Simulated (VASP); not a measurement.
# Si in VASP: relaxation of the atoms with PBE

Aim: the relaxation of the atoms of Si with PBE.

Everything below comes from runs of VASP 6.6.1. Logs are shortened: lines on timing, memory, paths and dates and some standing lists are left out, and cuts for length are marked.

**1. The cell of the first run**

The cell holds a slab with vacuum, 4 atoms: a = 3.868 Å, b = 3.868 Å, c = 18.102 Å, α = 90.00°, β = 90.00°, γ = 90.00°.

**2. Relaxation of the atoms, PBE**

The input, INCAR:

```
PREC = Accurate ; ENCUT = 520
EDIFF = 1E-7 ; ISMEAR = 0
SIGMA = 0.05 ; LREAL = F
LASPH = T ; NELM = 80
ALGO = Normal ; ISIF = 2
LWAVE = F ; LCHARG = F
LDIPOL = T ; IDIPOL = 3
DIPOL = 0.5 0.5 0.500 ; GGA = PE
IBRION = 2 ; NSW = 70
EDIFFG = -0.03
```

The input, KPOINTS:

```
Automatic mesh
0
Gamma
  7 7 1
```

The input, POSCAR:

```
Si
1.0
    3.8677060791      0.0000000000      0.0000000000
    0.0000000000      3.8677060791      0.0000000000
    0.0000000000      0.0000000000     18.1023217943
Si
4
Selective dynamics
Direct
    0.0000000000      0.5000000000      0.3866907284  F F F
    0.0000000000      0.0000000000      0.4622302428  F F F
    0.5000000000      0.0000000000      0.5377697572  T T T
    0.5000000000      0.5000000000      0.6133092716  T T T
```

Potentials or basis: VASP PAW PBE potentials, release 64 (Si).

Run with:

```console
cat potpaw_PBE.64/Si/POTCAR > POTCAR
mpirun -np 1 vasp_std > vasp.out
```

OUTCAR:

```text
PREC = Accurate
   ENCUT = 520
   EDIFF = 1E-7
   ISMEAR = 0
   LREAL = F
   LASPH = T
   NELM = 80
   ISIF = 2
   GGA = PE
   IBRION = 2
   NSW = 70
   EDIFFG = -0.03

 ion  position               nearest neighbor table
   1  0.000  0.500  0.387-   2 2.37   2 2.37
   2  0.000  0.000  0.462-   1 2.37   1 2.37   3 2.37   3 2.37
   3  0.500  0.000  0.538-   4 2.37   4 2.37   2 2.37   2 2.37
   4  0.500  0.500  0.613-   3 2.37   3 2.37

  LATTYP: Found a simple tetragonal cell.
 ALAT       =     3.8677060791
 C/A-ratio  =     4.6803767981

  Lattice vectors:

 A1 = (   3.8677060791,   0.0000000000,   0.0000000000)
 A2 = (   0.0000000000,   3.8677060791,   0.0000000000)
 A3 = (   0.0000000000,   0.0000000000,  18.1023217943)

Analysis of symmetry for initial positions (statically):
=====================================================================
 Subroutine PRICEL returns:
 Original cell was already a primitive cell.

 Routine SETGRP: Setting up the symmetry group for a
 simple tetragonal supercell.

 Subroutine GETGRP returns: Found  8 space group operations
 (whereof  4 operations were pure point group operations)
 out of a pool of 16 trial point group operations.

The static configuration has the point symmetry C_2v.
 The point group associated with its full space group is D_2h.

Analysis of symmetry for dynamics (positions and initial velocities):
=====================================================================
 Subroutine PRICEL returns:
 Original cell was already a primitive cell.

 Routine SETGRP: Setting up the symmetry group for a
 simple tetragonal supercell.

 Subroutine GETGRP returns: Found  8 space group operations
 (whereof  4 operations were pure point group operations)
 out of a pool of 16 trial point group operations.

The dynamic configuration has the point symmetry C_2v.
 The point group associated with its full space group is D_2h.

Analysis of constrained symmetry for selective dynamics:
=====================================================================
 Subroutine PRICEL returns:
 Original cell was already a primitive cell.

 Routine SETGRP: Setting up the symmetry group for a
 simple tetragonal supercell.

 Subroutine GETGRP returns: Found  4 space group operations
[... 135 lines left out ...]
 NGX is ok and might be reduce to    30
   NGX = 15   NGY = 15   NGZ = 67

--------------------------------------- Ionic step        1  -------------------------------------------

 number of electron      15.9999999 magnetization

 Free energy of the ion-electron system (eV)
  ---------------------------------------------------
  ext. energy  EPLUGINS =         0.00000000
  ---------------------------------------------------
  free energy    TOTEN  =       -18.00153576 eV

  energy without entropy =      -17.99581607  energy(sigma->0) =      -17.99867591

------------------------ aborting loop because EDIFF is reached ----------------------------------------

  FORCE on cell =-STRESS in cart. coord.  units (eV):
  Direction    XX          YY          ZZ          XY          YZ          ZX
  --------------------------------------------------------------------------------------
  -------------------------------------------------------------------------------------
  Total       -2.6632110     -1.3375559     -0.1432732      0.0000000      0.0000000      0.0000000
  in kB      -15.7570515     -7.9137315     -0.8476848      0.0000000      0.0000000      0.0000000
  external PRESSURE =      -8.1728226 kB  Pullay stress =       0.0000000 kB
[... 19 lines left out ...]
  FREE ENERGIE OF THE ION-ELECTRON SYSTEM (eV)
  ---------------------------------------------------
  free  energy   TOTEN  =       -18.0015357564 eV

  energy  without entropy=      -17.9958160710  energy(sigma->0) =      -17.99867591

 dipolmoment           0.000000      0.000000      0.000224 electrons x Angstroem

--------------------------------------- Ionic step        2  -------------------------------------------

 number of electron      15.9999999 magnetization

------------------------ aborting loop because EDIFF is reached ----------------------------------------
[... 109 lines left out ...]
--------------------------------------- Ionic step        5  -------------------------------------------

 number of electron      15.9999999 magnetization

 dipolmoment           0.000000      0.000000     -0.001121 electrons x Angstroem

 Free energy of the ion-electron system (eV)
  ---------------------------------------------------
  ext. energy  EPLUGINS =         0.00000000
  ---------------------------------------------------
  free energy    TOTEN  =       -18.00630780 eV

  energy without entropy =      -18.00101905  energy(sigma->0) =      -18.00366342

 E-fermi :  -2.0674     XC(G=0):  -3.8553

 val. band max:       -2.0979080024   @ k =   0.0000   0.4286   0.0000
 cond. band min:      -2.0585671539   @ k =   0.4286   0.2857   0.0000
 fundamental gap:      0.0393408486
 Fermi energy:        -2.0674230982

 k-point     1 :       0.0000    0.0000    0.0000
  band No.  band energies     occupation
      1     -12.7956      2.00000
      2     -10.6384      2.00000
      3      -7.3895      2.00000
      4      -3.9433      2.00000
      5      -3.7516      2.00000
      6      -3.6227      2.00000
      7      -2.5552      2.00000
      8      -1.5968      0.00000
      9      -0.6780      0.00000
     10      -0.2457      0.00000
     11      -0.0538      0.00000
     12       0.9262      0.00000
[... 213 lines left out ...]
      1     -10.1017      2.00000
      2      -9.2848      2.00000
      3      -8.4873      2.00000
      4      -8.0916      2.00000
      5      -5.1253      2.00000
      6      -4.7588      2.00000
      7      -3.0366      2.00000
      8      -3.0028      2.00000
      9      -2.1145      1.81737
     10      -1.7328      0.00000
     11       0.7104      0.00000
     12       1.2778      0.00000

------------------------ aborting loop because EDIFF is reached ----------------------------------------

 vacuum level on the upper side and lower side of the slab       (xc-potential included)        -0.125        -0.078

  FORCE on cell =-STRESS in cart. coord.  units (eV):
  Direction    XX          YY          ZZ          XY          YZ          ZX
  --------------------------------------------------------------------------------------
  -------------------------------------------------------------------------------------
  Total       -2.8975781     -1.1948994     -0.1406837      0.0000000      0.0000000      0.0000000
  in kB      -17.1436989     -7.0696959     -0.8323640      0.0000000      0.0000000      0.0000000
  external PRESSURE =      -8.3485863 kB  Pullay stress =       0.0000000 kB
[... 19 lines left out ...]
  FREE ENERGIE OF THE ION-ELECTRON SYSTEM (eV)
  ---------------------------------------------------
  free  energy   TOTEN  =       -18.0063078004 eV

  energy  without entropy=      -18.0010190488  energy(sigma->0) =      -18.00366342

 reached required accuracy - stopping structural energy minimisation

 vacuum level on the upper side and lower side of the slab         3.166         3.210
```

CONTCAR:

```text
Si
   1.00000000000000
     3.8677060791000000    0.0000000000000000    0.0000000000000000
     0.0000000000000000    3.8677060791000000    0.0000000000000000
     0.0000000000000000    0.0000000000000000   18.1023217942999999
  Si
     4
Selective dynamics
Direct
     0.0000000000000000    0.5000000000000000    0.3866907283999979   F   F   F
     0.0000000000000000    0.0000000000000000    0.4622302427999969   F   F   F
     0.5000000000000000    0.0000000000000000    0.5394094669405123   T   T   T
     0.5000000000000000    0.5000000000000000    0.6133365099556841   T   T   T

  0.00000000E+00  0.00000000E+00  0.00000000E+00
  0.00000000E+00  0.00000000E+00  0.00000000E+00
  0.00000000E+00  0.00000000E+00  0.00000000E+00
  0.00000000E+00  0.00000000E+00  0.00000000E+00
```

Run time: 3.3 min. Hardware: 1 thread of Intel Xeon Platinum 8375C at 2.90GHz (Ice Lake), shared host; peak memory 0.35 GiB.

What came out:

| Property | Result |
| --- | --- |
| Free energy | -18.0063 eV |
| Energy gained by relaxing | 1.2 meV/atom |
| Ionic steps | 5 |
| Band gap on the k mesh | zero (band 8 reaches -1.57 eV, above the bottom of band 9 at -2.22 eV) |

Step by step:
| step | energy change (eV) | largest force on free atoms (eV/Å) | pressure (GPa) |
| --- | --- | --- | --- |
| 1 | 0.0000 | 0.3139 | -0.82 |
| 2 | -0.0038 | 0.1206 | -0.80 |
| 3 | -0.0043 | 0.0531 | -0.79 |
| 4 | -0.0044 | 0.0449 | -0.80 |
| 5 | -0.0048 | 0.0204 | -0.83 |

Final structure:
```
Si
1.0
     3.86771    0.00000    0.00000
     0.00000    3.86771    0.00000
     0.00000    0.00000   18.10232
Si
4
Direct
  0.00000 0.50000 0.38669
  0.00000 0.00000 0.46223
  0.50000 0.00000 0.53941
  0.50000 0.50000 0.61334
```
